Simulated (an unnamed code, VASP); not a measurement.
# SnSeS: VASP beside the unnamed code

```
CELL_PARAMETERS angstrom
3.76020 0.00000 0.00000
-1.88010 3.25643 0.00000
0.00000 0.00000 6.36403
ATOMIC_POSITIONS crystal
Sn 0.33333 0.66667 0.00765
Se 0.00000 0.00000 0.75771
S 0.66667 0.33333 0.23464
```

The cell comes from a database or a generator and needn't be the stable form of this composition.

Alike in both runs: task single point; functional PBEsol; k mesh 6 × 6 × 4; occupations gaussian, width 0.1 eV; no spin polarisation.

```csv
,VASP,unnamed code
version,VASP 6.6.1,unnamed code
potentials or method,"VASP PAW PBE potentials, release 64 (Sn_d, Se, S)","scalar-relativistic, plane waves, PAW"
plane-wave cutoff (eV),520,420
valence electrons in the cell,26,36
```

```tsv
	VASP	unnamed code	unnamed code less VASP
gap on the k mesh at the Fermi level (eV)	0.92	0.93	+0.003
least direct gap on the mesh (eV)	1.32	1.31	-0.002
pressure (GPa)	-0.7	-0.7	-0.03
largest component of the traceless stress (GPa)	0.50	0.49	-0.014
rms of the force components (eV/Å)	0.024	0.019	-0.0048
```

Atom by atom the forces differ by 0.008 eV/Å (rms over components). The two sets of potentials don't hold the same shells in valence.

Caveats: the PAW data sets were made with another functional, which shifts forces and pressure a little (VASP); spin-orbit coupling is left out, which moves the levels of the heavy elements; this functional lacks dispersion, which binds the layers, so the pressure and a relaxed spacing across them are unreliable. A k mesh can miss the band edges.
